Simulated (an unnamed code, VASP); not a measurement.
# ZnS: VASP beside the unnamed code

Wanted: the spread between two codes on one cell, functional and k mesh. The cell is taken from a series of runs on this material, whose earlier steps may have relaxed, scaled, displaced or heated it; both programs get it as it stands.

Method: plane waves, with VASP 6.6.1 beside it; PBE, in the unnamed code.

### Step 1. The structure

The structure is tetragonal, space group I-4m2 (No. 119). The conventional cell has a = 3.893 Å, b = 3.893 Å, c = 5.280 Å, α = 90.00°, β = 90.00°, γ = 90.00°. Nearest to S lie 4 Zn at 2.35 Å. Zn has 4 S at 2.35 Å nearest. Farther neighbours and most contacts between anions are not listed.

Structure file:

```cif
data_structure
_symmetry_space_group_name_H-M 'I-4m2'
_symmetry_Int_Tables_number 119
_cell_length_a 3.8926
_cell_length_b 3.8926
_cell_length_c 5.2804
_cell_angle_alpha 90.000
_cell_angle_beta 90.000
_cell_angle_gamma 90.000
_cell_volume 80.01
loop_
_atom_site_label
_atom_site_type_symbol
_atom_site_symmetry_multiplicity
_atom_site_Wyckoff_symbol
_atom_site_fract_x
_atom_site_fract_y
_atom_site_fract_z
_atom_site_occupancy
S1 S 2 a 0.00000 0.00000 0.00000 1
Zn1 Zn 2 d 0.50000 0.00000 0.25000 1
```

### Step 2. VASP: zone-centre phonons, PBE

Second derivatives magnify differences that forces hide, and they need a tight electronic threshold.

Lines of VASP's logs that name or quote its potential files are left out.

The input, INCAR:

```
SYSTEM = ZnS
PREC = Accurate
ENCUT = 500
EDIFF = 1E-08
NELM = 120
ISMEAR = 0
SIGMA = 0.01
LREAL = .FALSE.
ALGO = Normal
GGA = PE
NBANDS = 15
LORBIT = 11
LWAVE = .FALSE.
LCHARG = .FALSE.
ISIF = 2
IBRION = 8
LEPSILON = .TRUE.
LASPH = .TRUE.
GGA_COMPAT = .FALSE.
EFERMI = MIDGAP
KPAR = 2
```

The input, POSCAR:

```
ZnS
1.0
    0.0000000000      2.7524821220      2.6401759296
    2.7524821220      0.0000000000      2.6401759296
    2.7524821220      2.7524821220      0.0000000000
S Zn
1 1
Direct
    0.0000000000      0.0000000000      0.0000000000
    0.7500000000      0.7500000000      0.7500000000
```

The input, KPOINTS:

```
Automatic mesh
0
Gamma
12 12 12
0 0 0
```

The projector-augmented-wave data sets are S and Zn (PBE family, release 64).

Run with:

```
$ mpirun -np 2 vasp_std
```

Numbers of over 12 decimals in the logs are rounded to 6 here.

Output:

```text
[banner, memory and clock lines left out]
running    2 mpi-ranks, on    1 nodes
 distrk:  each k-point on    1 cores,    2 groups
 distr:  one band on    1 cores,    1 groups

 POSCAR found type information on POSCAR S Zn
 POSCAR found :  2 types and       2 ions
 LDA part: xc-table for (Slater+PW92), standard interpolation
 POSCAR, INCAR and KPOINTS ok, starting setup
 FFT: planning ... GRIDC
 FFT: planning ... GRID_SOFT
 FFT: planning ... GRID
 WAVECAR not read
 entering main loop
       N       E                     dE             d eps       ncg     rms          rms(c)
DAV:   1     0.811245046510E+02    0.81125E+02   -0.84346E+03  4898   0.137E+03
DAV:   2    -0.199213633249E+01   -0.83117E+02   -0.77942E+02  5548   0.260E+02
DAV:   3    -0.721950021828E+01   -0.52274E+01   -0.52004E+01  6136   0.624E+01
DAV:   4    -0.727341639512E+01   -0.53916E-01   -0.53901E-01  5891   0.667E+00
DAV:   5    -0.727406157817E+01   -0.64518E-03   -0.64516E-03  6255   0.701E-01    0.668E+00
DAV:   6    -0.686514839116E+01    0.40891E+00   -0.78956E-01  7438   0.317E+01    0.522E+00
DAV:   7    -0.684617155427E+01    0.18977E-01   -0.26425E-01  5534   0.477E+00    0.269E+00
DAV:   8    -0.684551130591E+01    0.66025E-03   -0.52432E-03  6051   0.804E-01    0.726E-01
DAV:   9    -0.684578587910E+01   -0.27457E-03   -0.12221E-03  5758   0.292E-01    0.980E-02
DAV:  10    -0.684595180715E+01   -0.16593E-03   -0.19313E-04  5689   0.141E-01    0.507E-02
DAV:  11    -0.684594912821E+01    0.26789E-05   -0.32035E-05  6227   0.886E-02    0.609E-03
DAV:  12    -0.684594996848E+01   -0.84027E-06   -0.37898E-06  6593   0.232E-02    0.390E-03
DAV:  13    -0.684594995392E+01    0.14561E-07   -0.72352E-07  5745   0.102E-02    0.218E-03
DAV:  14    -0.684594994098E+01    0.12933E-07   -0.81228E-08  6318   0.241E-03    0.111E-03
DAV:  15    -0.684594995303E+01   -0.12049E-07   -0.18160E-09  3908   0.812E-04    0.498E-04
DAV:  16    -0.684594996244E+01   -0.94105E-08   -0.29004E-09  3348   0.118E-03
   1 F= -.68459500E+01 E0= -.68459500E+01  d E =0.000000E+00
 Linear response reoptimize wavefunctions to high precision
DAV:   1    -0.684594996254E+01   -0.98225E-10   -0.14449E-09  4230   0.295E-04
DAV:   2    -0.684594996254E+01    0.25011E-11   -0.93893E-11  2746   0.818E-05
 Linear response G [H, r] |phi>, progress :
  Direction:   1
       N       E                     dE             d eps       ncg     rms
RMM:   1    -0.476461114256E+02   -0.47646E+02    0.14317E+02  8301   0.704E+01
RMM:   2    -0.490884233159E+02   -0.14423E+01   -0.95877E+00  8518   0.248E+01
RMM:   3    -0.492796361815E+02   -0.19121E+00   -0.60484E-01  9207   0.577E+00
RMM:   4    -0.492846195482E+02   -0.49834E-02   -0.20464E-02  9362   0.115E+00
RMM:   5    -0.492848860395E+02   -0.26649E-03   -0.10450E-03  9578   0.264E-01
RMM:   6    -0.492849540882E+02   -0.68049E-04   -0.19243E-05  9618   0.683E-02
RMM:   7    -0.492849635616E+02   -0.94733E-05    0.11666E-05  9723   0.193E-02
RMM:   8    -0.492849654468E+02   -0.18852E-05    0.87254E-06  9778   0.605E-03
RMM:   9    -0.492849653516E+02    0.95164E-07    0.14346E-05  9038   0.194E-03
RMM:  10    -0.492849663964E+02   -0.10448E-05    0.10543E-05  7102   0.740E-04
RMM:  11    -0.492849666590E+02   -0.26263E-06    0.19658E-06  6167   0.305E-04
RMM:  12    -0.492849666562E+02    0.27610E-08    0.10459E-05  5391   0.172E-04
RMM:  13    -0.492849666033E+02    0.52931E-07    0.17330E-06  4845   0.118E-04
RMM:  14    -0.492849666992E+02   -0.95931E-07    0.58911E-06  4443   0.998E-05
RMM:  15    -0.492849665223E+02    0.17693E-06    0.72954E-06  3971   0.952E-05
RMM:  16    -0.492849666843E+02   -0.16199E-06    0.54684E-06  3680   0.920E-05
RMM:  17    -0.492849665150E+02    0.16931E-06    0.55011E-06  3459   0.914E-05
 Linear response G [H, r] |phi>, progress :
  Direction:   2
       N       E                     dE             d eps       ncg     rms
RMM:   1    -0.449839094449E+02   -0.44984E+02    0.16115E+02  8249   0.710E+01
RMM:   2    -0.471358062337E+02   -0.21519E+01   -0.84629E+00  8464   0.238E+01
RMM:   3    -0.473158087375E+02   -0.18000E+00   -0.53076E-01  9144   0.540E+00
RMM:   4    -0.473194258626E+02   -0.36171E-02   -0.13986E-02  9384   0.111E+00
RMM:   5    -0.473202235237E+02   -0.79766E-03   -0.17219E-03  9570   0.268E-01
RMM:   6    -0.473202694027E+02   -0.45879E-04   -0.13035E-06  9597   0.715E-02
RMM:   7    -0.473202818110E+02   -0.12408E-04    0.64682E-06  9695   0.201E-02
RMM:   8    -0.473202849036E+02   -0.30926E-05   -0.48117E-06  9754   0.624E-03
RMM:   9    -0.473202842960E+02    0.60757E-06    0.17897E-06  8922   0.198E-03
RMM:  10    -0.473202844899E+02   -0.19384E-06   -0.11136E-05  7061   0.748E-04
RMM:  11    -0.473202846389E+02   -0.14902E-06    0.13763E-05  6115   0.326E-04
RMM:  12    -0.473202847237E+02   -0.84805E-07   -0.26281E-07  5451   0.191E-04
RMM:  13    -0.473202846240E+02    0.99696E-07    0.47124E-06  4964   0.145E-04
[...]
RMM:   4    -0.579554807221E+00   -0.15806E-01   -0.19396E-02 25795   0.751E-01    0.224E-01
RMM:   5    -0.595352174883E+00   -0.15797E-01   -0.12893E-03 24873   0.224E-01    0.550E-02
RMM:   6    -0.595534037418E+00   -0.18186E-03   -0.18365E-04 26263   0.738E-02    0.270E-02
RMM:   7    -0.596880934396E+00   -0.13469E-02   -0.41984E-05 25179   0.331E-02    0.341E-03
[...]
RMM:   8    -0.579474174097E+00   -0.76222E-04   -0.12003E-06 15529   0.669E-03    0.160E-03
RMM:   9    -0.579467974611E+00    0.61995E-05   -0.24672E-07 15379   0.225E-03    0.574E-04
RMM:  10    -0.579475594755E+00   -0.76201E-05   -0.43337E-08 15856   0.470E-04    0.247E-04
RMM:  11    -0.579472249032E+00    0.33457E-05   -0.14390E-08 14336   0.346E-04    0.126E-05
RMM:  12    -0.579471872412E+00    0.37662E-06   -0.23921E-08 10998   0.754E-05    0.118E-05
RMM:  13    -0.579471973398E+00   -0.10099E-06   -0.36454E-10  6932   0.392E-05    0.256E-06
 change of polarisation eV/A/(eV/A) component  3 :     0.327     0.025     1.068
 dielectric tensor                  component  3 :     1.477     0.114     5.831
 Linear response DOF=           4
 Linear response progress:
  Degree of freedom:   1/  4
       N       E                     dE             d eps       ncg     rms          rms(c)
RMM:   1    -0.107275230179E+00   -0.10728E+00    0.50432E-02 35993   0.221E+00
RMM:   2    -0.104843104947E+00    0.24321E-02   -0.47163E-03 22860   0.634E-01    0.163E-01
RMM:   3    -0.105318186962E+00   -0.47508E-03   -0.29245E-04 24725   0.136E-01    0.811E-02
RMM:   4    -0.105832987575E+00   -0.51480E-03   -0.55468E-05 25229   0.511E-02    0.163E-02
RMM:   5    -0.105877854571E+00   -0.44867E-04   -0.36554E-06 26136   0.141E-02    0.962E-03
RMM:   6    -0.105865084311E+00    0.12770E-04   -0.31655E-07 25573   0.398E-03    0.516E-03
RMM:   7    -0.105869333743E+00   -0.42494E-05   -0.13642E-07 24561   0.156E-03    0.383E-04
RMM:   8    -0.105868696081E+00    0.63766E-06    0.58131E-09 26516   0.381E-04    0.746E-05
RMM:   9    -0.105868003354E+00    0.69273E-06    0.94501E-10 25309   0.155E-04    0.594E-05
RMM:  10    -0.105868317026E+00   -0.31367E-06   -0.13931E-09 26646   0.504E-05    0.122E-05
RMM:  11    -0.105868393839E+00   -0.76813E-07    0.45839E-11 26604   0.205E-05    0.988E-06
RMM:  12    -0.105868384204E+00    0.96344E-08    0.23901E-09 24455   0.500E-06    0.665E-07
 first order change of Fermi-energy   0.11334E-03
 force on displaced ion       1 direction 1 :  -5.582  -0.000  -0.000
 Born effective charge ion    1 direction 1 :  -2.065   0.000   0.000
 Linear response progress:
  Degree of freedom:   2/  4
       N       E                     dE             d eps       ncg     rms          rms(c)
RMM:   1    -0.106809297742E+00   -0.10681E+00    0.48526E-02 20842   0.219E+00
RMM:   2    -0.104616358426E+00    0.21929E-02   -0.45918E-03 13634   0.621E-01    0.155E-01
RMM:   3    -0.105066140786E+00   -0.44978E-03   -0.27137E-04 14489   0.131E-01    0.784E-02
RMM:   4    -0.105563025190E+00   -0.49688E-03   -0.45899E-05 14678   0.481E-02    0.155E-02
RMM:   5    -0.105610479955E+00   -0.47455E-04   -0.30519E-06 15232   0.129E-02    0.936E-03
RMM:   6    -0.105597801729E+00    0.12678E-04   -0.31007E-07 14894   0.372E-03    0.475E-03
RMM:   7    -0.105601364926E+00   -0.35632E-05   -0.91541E-08 14289   0.143E-03    0.380E-04
RMM:   8    -0.105601023372E+00    0.34155E-06    0.13647E-09 15429   0.362E-04    0.679E-05
RMM:   9    -0.105600426257E+00    0.59711E-06    0.10499E-09 14650   0.143E-04    0.511E-05
RMM:  10    -0.105600705427E+00   -0.27917E-06   -0.10913E-09 15452   0.441E-05    0.114E-05
RMM:  11    -0.105600784760E+00   -0.79333E-07   -0.98481E-10 15495   0.183E-05    0.868E-06
RMM:  12    -0.105600778062E+00    0.66973E-08    0.21511E-09 13986   0.457E-06    0.785E-07
 first order change of Fermi-energy   0.90459E-03
 force on displaced ion       1 direction 3 :   0.000   0.000  -5.403
 Born effective charge ion    1 direction 3 :   0.000   0.000  -1.955
 Linear response progress:
  Degree of freedom:   3/  4
       N       E                     dE             d eps       ncg     rms          rms(c)
RMM:   1    -0.211622609038E+00   -0.21162E+00   -0.10337E-02 20136   0.205E+00
RMM:   2    -0.209793973751E+00    0.18286E-02   -0.28013E-03 22905   0.418E-01    0.112E-01
RMM:   3    -0.209510601751E+00    0.28337E-03   -0.55769E-05 27132   0.622E-02    0.662E-02
RMM:   4    -0.209110830473E+00    0.39977E-03   -0.13276E-05 26426   0.288E-02    0.315E-03
RMM:   5    -0.209095809840E+00    0.15021E-04   -0.31845E-07 28069   0.410E-03    0.162E-03
RMM:   6    -0.209095700868E+00    0.10897E-06   -0.13447E-07 26951   0.226E-03    0.380E-04
RMM:   7    -0.209095547828E+00    0.15304E-06   -0.12051E-08 28382   0.479E-04    0.125E-04
RMM:   8    -0.209095248537E+00    0.29929E-06   -0.53140E-09 27435   0.272E-04    0.481E-05
RMM:   9    -0.209095095986E+00    0.15255E-06    0.10027E-09 28303   0.761E-05    0.631E-06
RMM:  10    -0.209095134216E+00   -0.38231E-07    0.21055E-10 28724   0.160E-05    0.358E-06
RMM:  11    -0.209095151932E+00   -0.17716E-07    0.12495E-10 27046   0.878E-06    0.750E-07
RMM:  12    -0.209095152647E+00   -0.71478E-09   -0.18462E-11 18318   0.188E-06    0.352E-07
 first order change of Fermi-energy  -0.10422E-04
 force on displaced ion       2 direction 1 :  -5.640   0.000  -0.000
 Born effective charge ion    2 direction 1 :   2.064   0.000   0.000
 Linear response progress:
  Degree of freedom:   4/  4
       N       E                     dE             d eps       ncg     rms          rms(c)
RMM:   1    -0.211218550409E+00   -0.21122E+00   -0.81675E-03 11881   0.205E+00
RMM:   2    -0.209590610459E+00    0.16279E-02   -0.25670E-03 13419   0.402E-01    0.107E-01
RMM:   3    -0.209302133662E+00    0.28848E-03   -0.50480E-05 15805   0.593E-02    0.637E-02
RMM:   4    -0.208888472228E+00    0.41366E-03   -0.13448E-05 15391   0.295E-02    0.263E-03
RMM:   5    -0.208878616045E+00    0.98562E-05   -0.25550E-07 16454   0.380E-03    0.163E-03
RMM:   6    -0.208878192238E+00    0.42381E-06   -0.16036E-07 15521   0.253E-03    0.349E-04
RMM:   7    -0.208878164196E+00    0.28042E-07   -0.18229E-09 16573   0.337E-04    0.110E-04
RMM:   8    -0.208877589549E+00    0.57465E-06   -0.31677E-09 15722   0.240E-04    0.271E-05
RMM:   9    -0.208877575414E+00    0.14135E-07    0.53093E-10 16766   0.555E-05    0.696E-06
RMM:  10    -0.208877620909E+00   -0.45495E-07    0.22132E-10 16598   0.151E-05    0.355E-06
RMM:  11    -0.208877638976E+00   -0.18067E-07    0.94131E-11 15701   0.718E-06    0.737E-07
RMM:  12    -0.208877637894E+00    0.10819E-08    0.11762E-10 10898   0.167E-06    0.259E-07
 first order change of Fermi-energy  -0.91897E-04
 force on displaced ion       2 direction 3 :   0.000   0.000  -5.441
 Born effective charge ion    2 direction 3 :   0.000   0.000   1.954
 Born effective charges drift removed
 Linear response finished
```

Parts of OUTCAR (step 2):

```text
ion  position               nearest neighbor table
   1  0.000  0.000  0.000-   2 2.35   2 2.35   2 2.35   2 2.35
   2  0.750  0.750  0.750-   1 2.35   1 2.35   1 2.35   1 2.35

  LATTYP: Found a body centered tetragonal cell.
 ALAT       =     3.8925975471
 C/A-ratio  =     1.3565111202

 Subroutine GETGRP returns: Found  8 space group operations
 (whereof  8 operations were pure point group operations)

The static configuration has the point symmetry D_2d.

 Found    163 irreducible k-points:

   k-points           NKPTS =    163   k-points in BZ     NKDIM =    163   number of bands    NBANDS=     15

   dimension x,y,z NGX =    28 NGY =   28 NGZ =   28
   dimension x,y,z NGXF=    56 NGYF=   56 NGZF=   56

   ENCUT  =  500.0 eV  36.75 Ry    6.06 a.u.   6.95  6.95  7.10*2*pi/ulx,y,z

   NELECT =      18.0000    total number of electrons

 k-points in reciprocal lattice and weights: Automatic mesh
   0.00000000  0.00000000  0.00000000       0.001
   0.08333333 -0.00000000  0.00000000       0.005
   0.16666667 -0.00000000  0.00000000       0.005
   0.25000000  0.00000000  0.00000000       0.005
   0.33333333 -0.00000000  0.00000000       0.005
   0.41666667  0.00000000  0.00000000       0.005
   0.50000000  0.00000000  0.00000000       0.002
   0.08333333  0.08333333  0.00000000       0.001
   0.16666667  0.08333333  0.00000000       0.005
[...]
-0.33333333  0.16666667  0.50000000       0.002
  -0.25000000  0.25000000  0.50000000       0.001

 average (electrostatic) potential at core
       1 -88.6733       2 -36.3536

  Total        0.0363917      0.0363917      0.4258108      0.0000000      0.0000000      0.0000000
  in kB        1.4574768      1.4574768     17.0535725      0.0000000      0.0000000      0.0000000
  external PRESSURE =       6.6561753 kB  Pullay stress =       0.0000000 kB

  energy-cutoff  :      500.00
  volume of cell :       40.00
      direct lattice vectors                 reciprocal lattice vectors
     0.000000000  2.752482122  2.640175930    -0.181654223  0.181654223  0.189381319
     2.752482122  0.000000000  2.640175930     0.181654223 -0.181654223  0.189381319
     2.752482122  2.752482122  0.000000000     0.181654223  0.181654223 -0.189381319

 POSITION                                       TOTAL-FORCE (eV/Angst)
 -----------------------------------------------------------------------------------
      0.00000      0.00000      0.00000        -0.000000     -0.000000     -0.000000
      4.12872      4.12872      3.96026         0.000000      0.000000      0.000000
 -----------------------------------------------------------------------------------
    total drift:                                0.000001      0.000001     -0.000000

 MACROSCOPIC STATIC DIELECTRIC TENSOR (including local field effects in DFT)
 ------------------------------------------------------
           5.986422     0.000000     0.000000
           0.000000     5.986422    -0.000000
          -0.000000    -0.000000     5.830519
 ------------------------------------------------------

 PIEZOELECTRIC TENSOR (including local field effects)  for field in x, y, z        (C/m^2)
          XX          YY          ZZ          XY          YZ          ZX
  --------------------------------------------------------------------------------
  x     0.00000     0.00000    -0.00000     0.00000    -0.66859     0.00000
  y     0.00000     0.00000    -0.00000     0.00000     0.00000    -0.66859
  z     0.00000     0.00000     0.00000    -0.71145     0.00000     0.00000

 BORN EFFECTIVE CHARGES (including local field effects) (in |e|, cummulative output)
 ---------------------------------------------------------------------------------
 ion    1
    1    -2.06435     0.00000     0.00000
    2     0.00000    -2.06435    -0.00000
    3     0.00000     0.00000    -1.95458
 ion    2
    1     2.06435     0.00000     0.00000
    2     0.00000     2.06435     0.00000
    3     0.00000     0.00000     1.95458

 Eigenvectors and eigenvalues of the dynamical matrix
 ----------------------------------------------------

   1 f  =    7.976271 THz    50.116386 2PiTHz  266.059746 cm-1    32.987190 meV
             X         Y         Z           dx          dy          dz
      0.000000  0.000000  0.000000     0.817727    0.000000   -0.000000
      4.128723  4.128723  3.960264    -0.575606   -0.000000    0.000000

   2 f  =    7.976271 THz    50.116386 2PiTHz  266.059746 cm-1    32.987190 meV
             X         Y         Z           dx          dy          dz
      0.000000  0.000000  0.000000     0.000000   -0.817727    0.000000
      4.128723  4.128723  3.960264    -0.000000    0.575606   -0.000000

   3 f  =    7.843297 THz    49.280887 2PiTHz  261.624217 cm-1    32.437254 meV
             X         Y         Z           dx          dy          dz
      0.000000  0.000000  0.000000     0.000000   -0.000000   -0.818177
      4.128723  4.128723  3.960264    -0.000000    0.000000    0.574966

   4 f/i=    0.012975 THz     0.081524 2PiTHz    0.432799 cm-1     0.053660 meV
             X         Y         Z           dx          dy          dz
      0.000000  0.000000  0.000000     0.000000    0.000000    0.574966
      4.128723  4.128723  3.960264     0.000000    0.000000    0.818177

   5 f/i=    0.019430 THz     0.122085 2PiTHz    0.648128 cm-1     0.080358 meV
             X         Y         Z           dx          dy          dz
      0.000000  0.000000  0.000000    -0.520007   -0.246808    0.000000
      4.128723  4.128723  3.960264    -0.738742   -0.350625    0.000000

   6 f/i=    0.019430 THz     0.122085 2PiTHz    0.648128 cm-1     0.080358 meV
             X         Y         Z           dx          dy          dz
      0.000000  0.000000  0.000000    -0.246808    0.520007   -0.000000
      4.128723  4.128723  3.960264    -0.350625    0.738742   -0.000000

 MACROSCOPIC STATIC DIELECTRIC TENSOR IONIC CONTRIBUTION
 ------------------------------------------------------
           3.435585     0.000000     0.000000
           0.000000     3.435585     0.000000
           0.000000     0.000000     3.187091
 ------------------------------------------------------

 ELASTIC MODULI CONTR FROM IONIC RELAXATION (kBar)
 Direction    XX          YY          ZZ          XY          YZ          ZX
 --------------------------------------------------------------------------------
 XX           0.0000      0.0000      0.0000      0.0000      0.0000      0.0000
 YY           0.0000      0.0000      0.0000      0.0000      0.0000      0.0000
 ZZ           0.0000      0.0000      0.0000      0.0000      0.0000      0.0000
 XY           0.0000      0.0000      0.0000   -177.3582      0.0000      0.0000
 YZ           0.0000      0.0000      0.0000      0.0000   -193.2201     -0.0000
 ZX           0.0000      0.0000      0.0000      0.0000     -0.0000   -177.4315
 --------------------------------------------------------------------------------

 PIEZOELECTRIC TENSOR IONIC CONTR  for field in x, y, z        (C/m^2)
          XX          YY          ZZ          XY          YZ          ZX
  --------------------------------------------------------------------------------
  x     0.00000     0.00000     0.00000     0.00000     0.76665     0.00000
  y     0.00000     0.00000     0.00000     0.00000     0.00000     0.73466
  z     0.00000     0.00000     0.00000     0.70745     0.00000     0.00000
```

Energies printed during the response cycles are not total energies of the cell. The dielectric response converges more slowly with the mesh than energies do, so tensor and charges may still move on a finer one.

(Continued in part 2 of 2.)

[Lines on the potential files, build, host, timing and source positions are cut from VASP's logs without a mark.]

[Logs are printed without paths, hosts, clocks, repeated set-up lines and the standing remarks that a program may print on its own settings, such as how far it seeks lower states.]

[Hosts, paths, dates, database ids (printed as entryN), source tags and the programs' standing remarks are cut or masked in the printed files.]

[VASP runs that did not converge can be left out without a line of their own.]
